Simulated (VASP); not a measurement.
# In2Ag (I4/mcm) in VASP: a series of runs

The runs below take In2Ag through relaxation of shape and atoms at fixed volume, single point, relaxation of cell and atoms, with PBEsol.

All numbers are computed with VASP 6.6.1; they aren't measurements. Logs are shortened: lines on timing, memory, paths and dates and some standing lists are left out, and cuts for length are marked.

**1. The cell of the first run**

Symmetry: I4/mcm, No. 140, tetragonal system. The conventional cell has a = 6.858 Å, b = 6.858 Å, c = 5.723 Å, α = 90.00°, β = 90.00°, γ = 90.00°. Within 3.9 Å of In (site symmetry m2m) lie 4 Ag at 2.96 Å and 11 In at 3.01 to 3.67 Å. Within 3.8 Å of Ag (site symmetry 422) lie 2 Ag at 2.86 Å and 8 In at 2.96 Å.

**2. Relaxation of shape and atoms at fixed volume, PBEsol (22.43 Å³/atom)**

INCAR

```
ALGO = Fast ; EDIFF = 1E-7
EDIFFG = -0.01 ; ENCUT = 600
GGA = PS ; IBRION = 2
ISIF = 4 ; ISMEAR = 0
LASPH = True ; LCHARG = False
LREAL = False ; LWAVE = False
NELM = 100 ; NSW = 50
PREC = Accurate ; SIGMA = 0.1
```

KPOINTS

```
k-points
0
Gamma
  8 8 8
```

POSCAR

```
In2Ag
1.0
   -3.4288679726      3.4288679726      2.8613235471
    3.4288679726     -3.4288679726      2.8613235471
    3.4288679726      3.4288679726     -2.8613235471
In Ag
4 2
Direct
    0.1552403910      0.6552403910      0.8104807820
    0.6552403910      0.8447596090      0.5000000000
    0.8447596090      0.3447596090      0.1895192180
    0.3447596090      0.1552403910      0.5000000000
    0.7500000000      0.7500000000      0.0000000000
    0.2500000000      0.2500000000      0.0000000000
```

Potentials or basis: VASP PAW PBE potentials, release 64 (In_d, Ag).

Started as:

```sh
cat potpaw_PBE.64/In_d/POTCAR potpaw_PBE.64/Ag/POTCAR > POTCAR
mpirun -np 1 vasp_std > vasp.out
```

OUTCAR:

```text
EDIFF = 1E-7
   EDIFFG = -0.01
   ENCUT = 600
   GGA = PS
   IBRION = 2
   ISIF = 4
   ISMEAR = 0
   LASPH = True
   LREAL = False
   NELM = 100
   NSW = 50
   PREC = Accurate

 ion  position               nearest neighbor table
   1  0.155  0.655  0.810-   5 2.96   6 2.96   5 2.96   6 2.96   3 3.01   3 3.40   3 3.40   4 3.57
                             2 3.57   2 3.57   4 3.57   4 3.67   2 3.67   2 3.67   4 3.67
   2  0.655  0.845  0.500-   6 2.96   5 2.96   5 2.96   6 2.96   4 3.01   4 3.40   4 3.40   3 3.57
                             1 3.57   1 3.57   3 3.57   1 3.67   3 3.67   1 3.67   3 3.67
   3  0.845  0.345  0.190-   5 2.96   6 2.96   5 2.96   6 2.96   1 3.01   1 3.40   1 3.40   2 3.57
                             4 3.57   4 3.57   2 3.57   2 3.67   4 3.67   4 3.67   2 3.67
   4  0.345  0.155  0.500-   5 2.96   6 2.96   6 2.96   5 2.96   2 3.01   2 3.40   2 3.40   3 3.57
                             1 3.57   1 3.57   3 3.57   1 3.67   3 3.67   3 3.67   1 3.67
   5  0.750  0.750  0.000-   6 2.86   6 2.86   1 2.96   2 2.96   3 2.96   4 2.96   2 2.96   4 2.96
                             1 2.96   3 2.96
   6  0.250  0.250  0.000-   5 2.86   5 2.86   1 2.96   3 2.96   4 2.96   3 2.96   4 2.96   1 2.96
                             2 2.96   2 2.96

  LATTYP: Found a body centered tetragonal cell.
 ALAT       =     6.8577359452
 C/A-ratio  =     0.8344805253

  Lattice vectors:

 A1 = (  -3.4288679726,   3.4288679726,   2.8613235471)
 A2 = (   3.4288679726,  -3.4288679726,   2.8613235471)
 A3 = (   3.4288679726,   3.4288679726,  -2.8613235471)

Analysis of symmetry for initial positions (statically):
=====================================================================
 Subroutine PRICEL returns:
 Original cell was already a primitive cell.

 Routine SETGRP: Setting up the symmetry group for a
 body centered tetragonal supercell.

 Subroutine GETGRP returns: Found 16 space group operations
 (whereof  8 operations were pure point group operations)
 out of a pool of 16 trial point group operations.

The static configuration has the point symmetry C_4h.
 The point group associated with its full space group is D_4h.

Analysis of symmetry for dynamics (positions and initial velocities):
=====================================================================
 Subroutine PRICEL returns:
 Original cell was already a primitive cell.

 Routine SETGRP: Setting up the symmetry group for a
 body centered tetragonal supercell.

 Subroutine GETGRP returns: Found 16 space group operations
 (whereof  8 operations were pure point group operations)
 out of a pool of 16 trial point group operations.

The dynamic configuration has the point symmetry C_4h.
 The point group associated with its full space group is D_4h.

 Subroutine INISYM returns: Found 16 space group operations
 (whereof  8 operations are pure point group operations),
 and found     1 'primitive' translations

----------------------------------------------------------------------------------------

                                     Primitive cell

  volume of cell :     134.5639

  direct lattice vectors                    reciprocal lattice vectors
    -3.428867973  3.428867973  2.861323547     0.000000000  0.145820721  0.174744307
     3.428867973 -3.428867973  2.861323547     0.145820721  0.000000000  0.174744307
     3.428867973  3.428867973 -2.861323547     0.145820721  0.145820721  0.000000000

  length of vectors
     5.630403501  5.630403501  5.630403501     0.227594498  0.227594498  0.206221641

  position of ions in fractional coordinates (direct lattice)
     0.155240391  0.655240391  0.810480782
     0.655240391  0.844759609  0.500000000
     0.844759609  0.344759609  0.189519218
     0.344759609  0.155240391  0.500000000
     0.750000000  0.750000000  0.000000000
     0.250000000  0.250000000  0.000000000

  ion indices of the primitive-cell ions
   primitive index   ion index
                 1           1
                 2           2
                 3           3
                 4           4
                 5           5
                 6           6

----------------------------------------------------------------------------------------

 KPOINTS: k-points

Automatic generation of k-mesh.
 Grid dimensions read from file:
 generate k-points for:    8    8    8

 Generating k-lattice:

  Cartesian coordinates                     Fractional coordinates (reciprocal lattice)
     0.000000000  0.018227590  0.021843038     0.125000000  0.000000000 -0.000000000
     0.018227590  0.000000000  0.021843038     0.000000000  0.125000000 -0.000000000
     0.018227590  0.018227590  0.000000000     0.000000000  0.000000000  0.125000000

  Length of vectors
     0.028449312  0.028449312  0.025777705

  Shift w.r.t. Gamma in fractional coordinates (k-lattice)
     0.000000000  0.000000000  0.000000000

 Subroutine IBZKPT returns following result:
 ===========================================

 Found     59 irreducible k-points:

 Following reciprocal coordinates:
            Coordinates               Weight
  0.000000  0.000000  0.000000      1.000000
  0.125000  0.000000  0.000000      8.000000
  0.250000  0.000000  0.000000      8.000000
  0.375000 -0.000000  0.000000      8.000000
  0.500000  0.000000  0.000000      4.000000
  0.125000  0.125000  0.000000      8.000000
[... 16 lines left out ...]
  0.250000  0.125000  0.125000     16.000000
  0.375000  0.125000  0.125000      8.000000
 [... further k-points ...]
   k-points           NKPTS =     59   k-points in BZ     NKDIM =     59   number of bands    NBANDS=     44
   number of dos      NEDOS =    301   number of ions     NIONS =      6
   total plane-waves  NPLWV = 110592
   dimension x,y,z NGX =    48 NGY =   48 NGZ =   48
   dimension x,y,z NGXF=    96 NGYF=   96 NGZF=   96
   ions per type =               4   2
   NGX,Y,Z   is equivalent  to a cutoff of  14.17, 14.17, 14.17 a.u.
   NGXF,Y,Z  is equivalent  to a cutoff of  28.35, 28.35, 28.35 a.u.
 SYSTEM =  unknown system
   PREC   = accura    normal or accurate (medium, high low for compatibility)
   ISTART =      0    job   : 0-new  1-cont  2-samecut
   ICHARG =      2    charge: 1-file 2-atom 10-const
   ISPIN  =      1    spin polarized calculation?
   LNONCOLLINEAR =      F non collinear calculations
   LSORBIT =      F    spin-orbit coupling
   LASPH  =      T    aspherical Exc in radial PAW
   ENCUT  =  600.0 eV  44.10 Ry    6.64 a.u.  11.25 11.25 11.25*2*pi/ulx,y,z
   NELM   =    100;   NELMIN=  2; NELMDL= -5     # of ELM steps
   EDIFF  = 0.1E-06   stopping-criterion for ELM
   LREAL  =      F    real-space projection
   EDIFFG = -.1E-01   stopping-criterion for IOM
   NSW    =     50    number of steps for IOM
   IBRION =      2    ionic relax: 0-MD 1-quasi-New 2-CG
   NFREE  =      1    steps in history (QN), initial steepest desc. (CG)
   ISIF   =      4    stress and relaxation
   ISYM   =      2    0-nonsym 1-usesym 2-fastsym
   POTIM  = 0.5000    time-step for ionic-motion
   TEBEG  =    0.0;   TEEND  =   0.0 temperature during run
   PSTRESS=    0.0 pullay stress
   NELECT =      74.0000    total number of electrons
   NUPDOWN=      -1.0000    fix difference up-down
   EMIN   =  10.00;   EMAX   =-10.00  energy-range for DOS
   EFERMI =   0.00;   METHOD = LEGACY
   ISMEAR =     0;   SIGMA  =   0.10  broadening in eV -4-tet -1-fermi 0-gaus
   EFERMI_NEDOS =   21; number of points for ismear=-14 and -15
   IALGO  =     68    algorithm
   IMIX   =      4    mixing-type and parameters
     AMIX     =   0.40;   BMIX     =  1.00
     AMIX_MAG =   1.60;   BMIX_MAG =  1.00
  volume/ion in A,a.u.               =      22.43       151.35
  Fermi-wavevector in a.u.,A,eV,Ry     =   1.341248  2.534592 24.476166  1.798947
  Thomas-Fermi vector in A             =   2.469497
   LORBIT       =      0    0 simple, 1 ext, 2 COOP (PROOUT), +10 PAW based schemes
   GGA     = PS    functional components
   LHFCALC =     F    Hartree Fock is set to
   AEXX    =    0.0000 exact exchange contribution
   IVDW    =     0    specifies the selected vdW correction
   LEPSILON=     F    determine dielectric tensor
   LRPA    =     F    only Hartree local field effects (RPA)
 conjugate gradient relaxation of ions
 non-spin polarized calculation
 RMM-DIIS sequential band-by-band and
 Gauss-broadening in eV      SIGMA  =   0.10
  energy-cutoff  :      600.00
  volume of cell :      134.56
 maximum number of plane-waves:      4535
 NGX is ok and might be reduce to    48
   NGX = 23   NGY = 23   NGZ = 23

--------------------------------------- Ionic step        1  -------------------------------------------

 number of electron      74.0000008 magnetization

 Free energy of the ion-electron system (eV)
  ---------------------------------------------------
  ext. energy  EPLUGINS =         0.00000000
  ---------------------------------------------------
  free energy    TOTEN  =       -18.84177422 eV

  energy without entropy =      -18.82619667  energy(sigma->0) =      -18.83398544

------------------------ aborting loop because EDIFF is reached ----------------------------------------

  FORCE on cell =-STRESS in cart. coord.  units (eV):
  Direction    XX          YY          ZZ          XY          YZ          ZX
  --------------------------------------------------------------------------------------
  -------------------------------------------------------------------------------------
  Total       -1.5387366     -1.5387366     -1.5112327      0.0000000      0.0000000      0.0000000
  in kB      -18.3208816    -18.3208816    -17.9934089      0.0000000      0.0000000      0.0000000
  external PRESSURE =     -18.2117241 kB  Pullay stress =       0.0000000 kB
[... 65 lines left out ...]
  energy  without entropy=      -18.8262950766  energy(sigma->0) =      -18.83406410

--------------------------------------- Ionic step        3  -------------------------------------------

 number of electron      74.0000009 magnetization

 Free energy of the ion-electron system (eV)
  ---------------------------------------------------
  ext. energy  EPLUGINS =         0.00000000
  ---------------------------------------------------
  free energy    TOTEN  =       -18.84188696 eV

  energy without entropy =      -18.82639677  energy(sigma->0) =      -18.83414187

 E-fermi :   7.9600     XC(G=0): -11.0566

 val. band max:        7.9480749335   @ k =  -0.1250  -0.2500   0.1250
 cond. band min:       7.9749922649   @ k =  -0.1250  -0.2500   0.1250
 fundamental gap:      0.0269173314
 Fermi energy:         7.9600487231

 k-point     1 :       0.0000    0.0000    0.0000
  band No.  band energies     occupation
      1      -6.6137      2.00000
      2      -6.6058      2.00000
      3      -6.5782      2.00000
      4      -6.5656      2.00000
      5      -6.5656      2.00000
      6      -6.5399      2.00000
[... 1117 lines left out ...]
     43      12.4690      0.00000
     44      12.4690      0.00000

 [... further k-points ...]
[... 5 lines left out ...]
  --------------------------------------------------------------------------------------
  -------------------------------------------------------------------------------------
  Total       -1.5154968     -1.5154968     -1.4889910      0.0000000     -0.0000000      0.0000000
  in kB      -18.0441787    -18.0441787    -17.7285894      0.0000000     -0.0000000      0.0000000
  external PRESSURE =     -17.9389823 kB  Pullay stress =       0.0000000 kB
[... 21 lines left out ...]
  FREE ENERGIE OF THE ION-ELECTRON SYSTEM (eV)
  ---------------------------------------------------
  free  energy   TOTEN  =       -18.8418869643 eV

  energy  without entropy=      -18.8263967677  energy(sigma->0) =      -18.83414187

 reached required accuracy - stopping structural energy minimisation
```

It took 12 min on 1 thread of Intel Xeon 6975P-C (Granite Rapids), shared host; peak memory 0.58 GiB.

What came out:

```
Free energy                  : -18.8419 eV
Energy gained by relaxing    : 0.0 meV/atom
Ionic steps                  : 3
Pressure after relaxing      : -1.8 GPa
Largest force after relaxing : 0.009 eV/Å
Band gap on the k mesh       : zero (bands 37 and 38 overlap by 2.81 eV)
```

Forces on the atoms (eV/Å):
```
In   0.007  0.007  0.000
In  -0.007  0.007  0.000
In  -0.007 -0.007  0.000
In   0.007 -0.007  0.000
Ag   0.000  0.000  0.000
Ag   0.000  0.000  0.000
```

The path:
```tsv
step	energy change (eV)	largest force (eV/Å)	pressure (GPa)	volume (Å³)
1	0.0000	0.0179	-1.82	134.56
2	-0.0001	0.0128	-1.79	134.56
3	-0.0001	0.0093	-1.79	134.56
```

Final structure:
```yaml
crystal:
  lattice:
    - [-3.42832, 3.42832, 2.86224]
    - [3.42832, -3.42832, 2.86224]
    - [3.42832, 3.42832, -2.86224]
  atoms:
    - { symbol: In, position: [0.15543, 0.65543, 0.81087] }
    - { symbol: In, position: [0.65543, 0.84457, 0.50000] }
    - { symbol: In, position: [0.84457, 0.34457, 0.18913] }
    - { symbol: In, position: [0.34457, 0.15543, 0.50000] }
    - { symbol: Ag, position: [0.75000, 0.75000, 0.00000] }
    - { symbol: Ag, position: [0.25000, 0.25000, 0.00000] }
```

Levels at points of the mesh, in eV from the Fermi level:
| k point | band 35 | band 36 | band 37 | band 38 | band 39 | band 40 |
| --- | --- | --- | --- | --- | --- | --- |
| (0.00, 0.00, 0.00) | -1.29 | -0.91 | -0.55 | -0.55 | -0.40 | 0.14 |
| (0.50, 0.00, 0.00) | -2.70 | -2.70 | 0.45 | 0.45 | 2.80 | 2.80 |
| (0.50, 0.50, 0.00) | -2.07 | -0.73 | -0.69 | -0.47 | 0.64 | 1.01 |
| (0.50, 0.50, 0.50) | -4.01 | -2.20 | 1.78 | 2.29 | 3.41 | 3.41 |

Caveat: the PAW data sets were made with another functional, which shifts forces and pressure a little; spin-orbit coupling is left out, which moves the levels of the heavy elements.

(Continued in part 2 of 2.)

The gap in the log of VASP goes by the Fermi energy; the results here count the filled bands.